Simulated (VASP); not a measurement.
# LaSi2 (I4_1/amd) in VASP: single point with r2SCAN

Aim: the single point of LaSi2 with r2SCAN.

All numbers are computed with VASP 6.6.1; they aren't measurements. Logs are shortened: lines on timing, memory, paths and dates and some standing lists are left out, and cuts for length are marked.

## 1. Starting point

It takes space group I4_1/amd (No. 141, tetragonal). The conventional cell has a = 4.388 Å, b = 4.388 Å, c = 13.610 Å, α = 90.00°, β = 90.00°, γ = 90.00°. La (site symmetry -4m2) is surrounded by 12 Si at 3.13 to 3.32 Å. Si (site symmetry 2mm) has 3 Si at 2.33 to 2.44 Å as nearest neighbours.

The cell is a database's computed one.

## 2. Single point, r2SCAN

Contents of POSCAR:

```
LaSi2
1.0
   -2.1941717600      2.1941717600      6.8050840900
    2.1941717600     -2.1941717600      6.8050840900
    2.1941717600      2.1941717600     -6.8050840900
La Si
2 4
Direct
    0.5000000000      0.5000000000      0.0000000000
    0.2500000000      0.7500000000      0.5000000000
    0.8357673200      0.3357673200      0.5000000000
    0.0857673200      0.0857673200      0.0000000000
    0.6642326800      0.1642326800      0.5000000000
    0.9142326800      0.9142326800      0.0000000000
```

Contents of INCAR.step1:

```
ALGO = Normal
EDIFF = 1E-4
ENCUT = 520
GGA = PE
ISMEAR = 0
LASPH = T
LCHARG = F
LREAL = F
LWAVE = T
NBANDS = 28
NELM = 100
PREC = Accurate
SIGMA = 0.1
```

Contents of INCAR.step2:

```
ALGO = Normal
EDIFF = 1E-7
ENCUT = 520
ISIF = 2
ISMEAR = 0
ISTART = 1
LASPH = T
LCHARG = F
LMIXTAU = T
LREAL = F
LWAVE = F
METAGGA = R2SCAN
NBANDS = 28
NELM = 100
PREC = Accurate
SIGMA = 0.1
```

Contents of KPOINTS:

```
k-points
0
Gamma
  6 6 6
```

Potentials or basis: VASP PAW PBE potentials, release 64 (La, Si).

On the command line:

```bash
$ cat potpaw_PBE.64/La/POTCAR potpaw_PBE.64/Si/POTCAR > POTCAR
$ cp INCAR.step1 INCAR
$ mpirun -np 1 vasp_std > vasp.out
$ cp INCAR.step2 INCAR
$ mpirun -np 1 vasp_std > vasp.out
```

OUTCAR:

```text
EDIFF = 1E-7
   ENCUT = 520
   ISIF = 2
   ISMEAR = 0
   ISTART = 1
   LASPH = T
   LREAL = F
   METAGGA = R2SCAN
   NELM = 100
   PREC = Accurate

 ion  position               nearest neighbor table
   1  0.500  0.500  0.000-   5 3.13   3 3.13   5 3.13   3 3.13   6 3.32   4 3.32   4 3.32   4 3.32
                             6 3.32   6 3.32   4 3.32   6 3.32
   2  0.250  0.750  0.500-   6 3.13   4 3.13   6 3.13   4 3.13   5 3.32   3 3.32   3 3.32   3 3.32
                             5 3.32   3 3.32   5 3.32   5 3.32
   3  0.836  0.336  0.500-   5 2.33   6 2.44   6 2.44   1 3.13   1 3.13   2 3.32   2 3.32   2 3.32
                             2 3.32
   4  0.086  0.086  0.000-   6 2.33   5 2.44   5 2.44   2 3.13   2 3.13   1 3.32   1 3.32   1 3.32
                             1 3.32
   5  0.664  0.164  0.500-   3 2.33   4 2.44   4 2.44   1 3.13   1 3.13   2 3.32   2 3.32   2 3.32
                             2 3.32
   6  0.914  0.914  0.000-   4 2.33   3 2.44   3 2.44   2 3.13   2 3.13   1 3.32   1 3.32   1 3.32
                             1 3.32

  LATTYP: Found a body centered tetragonal cell.
 ALAT       =     4.3883435200
 C/A-ratio  =     3.1014363661

  Lattice vectors:

 A1 = (  -2.1941717600,   2.1941717600,   6.8050840900)
 A2 = (   2.1941717600,  -2.1941717600,   6.8050840900)
 A3 = (   2.1941717600,   2.1941717600,  -6.8050840900)

Analysis of symmetry for initial positions (statically):
=====================================================================
 Subroutine PRICEL returns:
 Original cell was already a primitive cell.

 Routine SETGRP: Setting up the symmetry group for a
 body centered tetragonal supercell.

 Subroutine GETGRP returns: Found 16 space group operations
 (whereof  8 operations were pure point group operations)
 out of a pool of 16 trial point group operations.

The static configuration has the point symmetry D_2d.
 The point group associated with its full space group is D_4h.

Analysis of symmetry for dynamics (positions and initial velocities):
=====================================================================
 Subroutine PRICEL returns:
 Original cell was already a primitive cell.

 Routine SETGRP: Setting up the symmetry group for a
 body centered tetragonal supercell.

 Subroutine GETGRP returns: Found 16 space group operations
 (whereof  8 operations were pure point group operations)
 out of a pool of 16 trial point group operations.

The dynamic configuration has the point symmetry D_2d.
 The point group associated with its full space group is D_4h.

 Subroutine INISYM returns: Found 16 space group operations
 (whereof  8 operations are pure point group operations),
 and found     1 'primitive' translations

----------------------------------------------------------------------------------------

                                     Primitive cell

  volume of cell :     131.0493

  direct lattice vectors                    reciprocal lattice vectors
    -2.194171760  2.194171760  6.805084090     0.000000000  0.227876417  0.073474478
     2.194171760 -2.194171760  6.805084090     0.227876417  0.000000000  0.073474478
     2.194171760  2.194171760 -6.805084090     0.227876417  0.227876417  0.000000000

  length of vectors
     7.479167661  7.479167661  7.479167661     0.239428821  0.239428821  0.322265920

  position of ions in fractional coordinates (direct lattice)
     0.500000000  0.500000000  0.000000000
     0.250000000  0.750000000  0.500000000
     0.835767320  0.335767320  0.500000000
     0.085767320  0.085767320  0.000000000
     0.664232680  0.164232680  0.500000000
     0.914232680  0.914232680  0.000000000

  ion indices of the primitive-cell ions
   primitive index   ion index
                 1           1
                 2           2
                 3           3
                 4           4
                 5           5
                 6           6

----------------------------------------------------------------------------------------

 KPOINTS: k-points

Automatic generation of k-mesh.
 Grid dimensions read from file:
 generate k-points for:    6    6    6

 Generating k-lattice:

  Cartesian coordinates                     Fractional coordinates (reciprocal lattice)
     0.000000000  0.037979403  0.012245746     0.166666667  0.000000000  0.000000000
     0.037979403  0.000000000  0.012245746     0.000000000  0.166666667  0.000000000
     0.037979403  0.037979403  0.000000000     0.000000000  0.000000000  0.166666667

  Length of vectors
     0.039904804  0.039904804  0.053710987

  Shift w.r.t. Gamma in fractional coordinates (k-lattice)
     0.000000000  0.000000000  0.000000000

 Subroutine IBZKPT returns following result:
 ===========================================

 Found     30 irreducible k-points:

 Following reciprocal coordinates:
            Coordinates               Weight
  0.000000  0.000000  0.000000      1.000000
  0.166667  0.000000 -0.000000      8.000000
  0.333333 -0.000000  0.000000      8.000000
  0.500000  0.000000 -0.000000      4.000000
  0.166667  0.166667  0.000000      8.000000
  0.333333  0.166667  0.000000     16.000000
[... 16 lines left out ...]
 -0.333333 -0.333333  0.166667      8.000000
 -0.166667 -0.333333  0.166667      8.000000
 [... further k-points ...]
   k-points           NKPTS =     30   k-points in BZ     NKDIM =     30   number of bands    NBANDS=     28
   number of dos      NEDOS =    301   number of ions     NIONS =      6
   total plane-waves  NPLWV = 175616
   dimension x,y,z NGX =    56 NGY =   56 NGZ =   56
   dimension x,y,z NGXF=   112 NGYF=  112 NGZF=  112
   ions per type =               2   4
   NGX,Y,Z   is equivalent  to a cutoff of  12.45, 12.45, 12.45 a.u.
   NGXF,Y,Z  is equivalent  to a cutoff of  24.90, 24.90, 24.90 a.u.
 SYSTEM =  unknown system
   PREC   = accura    normal or accurate (medium, high low for compatibility)
   ISTART =      1    job   : 0-new  1-cont  2-samecut
   ICHARG =      0    charge: 1-file 2-atom 10-const
   ISPIN  =      1    spin polarized calculation?
   LNONCOLLINEAR =      F non collinear calculations
   LSORBIT =      F    spin-orbit coupling
   LASPH  =      T    aspherical Exc in radial PAW
   ENCUT  =  520.0 eV  38.22 Ry    6.18 a.u.  13.91 13.91 13.91*2*pi/ulx,y,z
   NELM   =    100;   NELMIN=  2; NELMDL=  0     # of ELM steps
   EDIFF  = 0.1E-06   stopping-criterion for ELM
   LREAL  =      F    real-space projection
   EDIFFG = 0.1E-05   stopping-criterion for IOM
   NSW    =      0    number of steps for IOM
   IBRION =     -1    ionic relax: 0-MD 1-quasi-New 2-CG
   NFREE  =      0    steps in history (QN), initial steepest desc. (CG)
   ISIF   =      2    stress and relaxation
   ISYM   =      2    0-nonsym 1-usesym 2-fastsym
   POTIM  = 0.5000    time-step for ionic-motion
   TEBEG  =    0.0;   TEEND  =   0.0 temperature during run
   PSTRESS=    0.0 pullay stress
   NELECT =      38.0000    total number of electrons
   NUPDOWN=      -1.0000    fix difference up-down
   EMIN   =  10.00;   EMAX   =-10.00  energy-range for DOS
   EFERMI =   0.00;   METHOD = LEGACY
   ISMEAR =     0;   SIGMA  =   0.10  broadening in eV -4-tet -1-fermi 0-gaus
   EFERMI_NEDOS =   21; number of points for ismear=-14 and -15
   IALGO  =     38    algorithm
   IMIX   =      4    mixing-type and parameters
     AMIX     =   0.40;   BMIX     =  1.00
     AMIX_MAG =   1.60;   BMIX_MAG =  1.00
  volume/ion in A,a.u.               =      21.84       147.39
  Fermi-wavevector in a.u.,A,eV,Ry     =   1.083572  2.047654 15.974986  1.174128
  Thomas-Fermi vector in A             =   2.219641
   LORBIT       =      0    0 simple, 1 ext, 2 COOP (PROOUT), +10 PAW based schemes
   METAGGA = R2SCAN    functional components
   LHFCALC =     F    Hartree Fock is set to
   AEXX    =    0.0000 exact exchange contribution
   IVDW    =     0    specifies the selected vdW correction
   LEPSILON=     F    determine dielectric tensor
   LRPA    =     F    only Hartree local field effects (RPA)
 non-spin polarized calculation
 Gauss-broadening in eV      SIGMA  =   0.10
  energy-cutoff  :      520.00
  volume of cell :      131.05
 maximum number of plane-waves:      3562
   NGX = 27   NGY = 27   NGZ = 27

 number of electron      38.0000001 magnetization

 Free energy of the ion-electron system (eV)
  ---------------------------------------------------
  ext. energy  EPLUGINS =         0.00000000
  ---------------------------------------------------
  free energy    TOTEN  =       -98.81723519 eV

  energy without entropy =      -98.80608104  energy(sigma->0) =      -98.81165811

 E-fermi :   8.9752     XC(G=0): -10.8471

 val. band max:        8.9215667085   @ k =  -0.3333   0.1667  -0.0000
 cond. band min:       8.9906513373   @ k =  -0.3333   0.3333   0.1667
 fundamental gap:      0.0690846288
 Fermi energy:         8.9751833327

 k-point     1 :       0.0000    0.0000    0.0000
  band No.  band energies     occupation
      1     -24.9470      2.00000
      2     -24.8852      2.00000
      3      -8.7404      2.00000
      4      -8.2415      2.00000
      5      -8.2415      2.00000
      6      -8.2189      2.00000
[... 20 lines left out ...]
     27      11.0896      0.00000
     28      11.1498      0.00000

 k-point     2 :       0.1667    0.0000   -0.0000
  band No.  band energies     occupation
      1     -24.9407      2.00000
      2     -24.8852      2.00000
      3      -8.6926      2.00000
      4      -8.3603      2.00000
      5      -8.2972      2.00000
      6      -8.2460      2.00000
[... 20 lines left out ...]
     27      11.1362      0.00000
     28      11.4033      0.00000

 k-point     3 :       0.3333   -0.0000    0.0000
  band No.  band energies     occupation
      1     -24.9265      2.00000
      2     -24.8866      2.00000
      3      -8.6268      2.00000
      4      -8.5812      2.00000
      5      -8.3802      2.00000
      6      -8.2412      2.00000
[... 20 lines left out ...]
     27      11.4440      0.00000
     28      11.4649      0.00000

 k-point     4 :       0.5000    0.0000   -0.0000
  band No.  band energies     occupation
      1     -24.9181      2.00000
      2     -24.8886      2.00000
      3      -8.7012      2.00000
      4      -8.6168      2.00000
      5      -8.3495      2.00000
      6      -8.2366      2.00000
[... 20 lines left out ...]
     27      11.4804      0.00000
     28      11.4989      0.00000

 k-point     5 :       0.1667    0.1667    0.0000
  band No.  band energies     occupation
      1     -24.9328      2.00000
      2     -24.8869      2.00000
      3      -8.6356      2.00000
      4      -8.4020      2.00000
      5      -8.3365      2.00000
      6      -8.2778      2.00000
[... 20 lines left out ...]
     27      11.1048      0.00000
     28      11.5131      0.00000

 k-point     6 :       0.3333    0.1667    0.0000
  band No.  band energies     occupation
      1     -24.9185      2.00000
      2     -24.8885      2.00000
      3      -8.5929      2.00000
      4      -8.5675      2.00000
      5      -8.3414      2.00000
      6      -8.3382      2.00000
[... 463 lines left out ...]
      5      -8.3448      2.00000
      6      -8.3174      2.00000
[... 20 lines left out ...]
     27      11.3717      0.00000
     28      11.3975      0.00000

 k-point    22 :      -0.1667    0.5000    0.1667
  band No.  band energies     occupation
      1     -24.9195      2.00000
      2     -24.8937      2.00000
      3      -8.6532      2.00000
      4      -8.5455      2.00000
      5      -8.3213      2.00000
      6      -8.2584      2.00000
[... 20 lines left out ...]
     27      11.4166      0.00000
     28      11.4624      0.00000

 k-point    23 :      -0.3333   -0.3333    0.1667
  band No.  band energies     occupation
      1     -24.9231      2.00000
      2     -24.8966      2.00000
      3      -8.5653      2.00000
      4      -8.4536      2.00000
      5      -8.3511      2.00000
      6      -8.2420      2.00000
[... 20 lines left out ...]
     27      11.1347      0.00000
     28      11.4829      0.00000

 k-point    24 :      -0.1667   -0.3333    0.1667
  band No.  band energies     occupation
      1     -24.9333      2.00000
      2     -24.8927      2.00000
      3      -8.6275      2.00000
      4      -8.4118      2.00000
      5      -8.2774      2.00000
      6      -8.2448      2.00000
[... 20 lines left out ...]
     27      11.2015      0.00000
     28      11.4719      0.00000

 [... further k-points ...]

------------------------ aborting loop because EDIFF is reached ----------------------------------------

  FORCE on cell =-STRESS in cart. coord.  units (eV):
  Direction    XX          YY          ZZ          XY          YZ          ZX
  --------------------------------------------------------------------------------------
  -------------------------------------------------------------------------------------
  Total        0.2388933      0.2388933     -0.0539867      0.0000000     -0.0000000      0.0000000
  in kB        2.9206518      2.9206518     -0.6600287      0.0000000     -0.0000000      0.0000000
  external PRESSURE =       1.7270916 kB  Pullay stress =       0.0000000 kB

 VOLUME and BASIS-vectors are now :
 -----------------------------------------------------------------------------
  energy-cutoff  :      520.00
  volume of cell :      131.05
      direct lattice vectors                 reciprocal lattice vectors
    -2.194171760  2.194171760  6.805084090     0.000000000  0.227876417  0.073474478
     2.194171760 -2.194171760  6.805084090     0.227876417  0.000000000  0.073474478
     2.194171760  2.194171760 -6.805084090     0.227876417  0.227876417  0.000000000

 POSITION                                       TOTAL-FORCE (eV/Angst)
 -----------------------------------------------------------------------------------
      0.00000      0.00000      6.80508        -0.000000     -0.000000      0.000000
      2.19417     -0.00000      3.40254        -0.000000     -0.000000      0.000000
      0.00000      2.19417      4.56985        -0.000000      0.000000     -0.045732
      0.00000      0.00000      1.16731         0.000000     -0.000000     -0.045732
      0.00000      2.19417      2.23523        -0.000000      0.000000      0.045732
      0.00000      0.00000     12.44286         0.000000     -0.000000      0.045732
 -----------------------------------------------------------------------------------
    total drift:                                0.000000     -0.000000      0.000000

  FREE ENERGIE OF THE ION-ELECTRON SYSTEM (eV)
  ---------------------------------------------------
  free  energy   TOTEN  =       -98.8172351883 eV

  energy  without entropy=      -98.8060810399  energy(sigma->0) =      -98.81165811
```

Run time: 19 min. Hardware: 1 thread of Intel Xeon Platinum 8259CL at 2.50GHz (Skylake/Cascade Lake), shared host; peak memory 0.52 GiB.

What came out:

| Quantity | Value |
| --- | --- |
| Free energy | -98.8172 eV |
| Pressure | 0.2 GPa |
| Largest force | 0.046 eV/Å |
| Band gap on the k mesh | none (metal or under the smearing width) |

Forces in eV/Å, atoms in the order of the input:
```
La   0.000  0.000  0.000
La   0.000  0.000  0.000
Si   0.000  0.000 -0.046
Si   0.000  0.000 -0.046
Si   0.000  0.000  0.046
Si   0.000  0.000  0.046
```

Stress tensor (GPa, compression positive):
```
 0.29  0.00  0.00
 0.00  0.29  0.00
 0.00  0.00 -0.07
```

Caveat: the PAW data sets were made with another functional, which shifts forces and pressure a little.
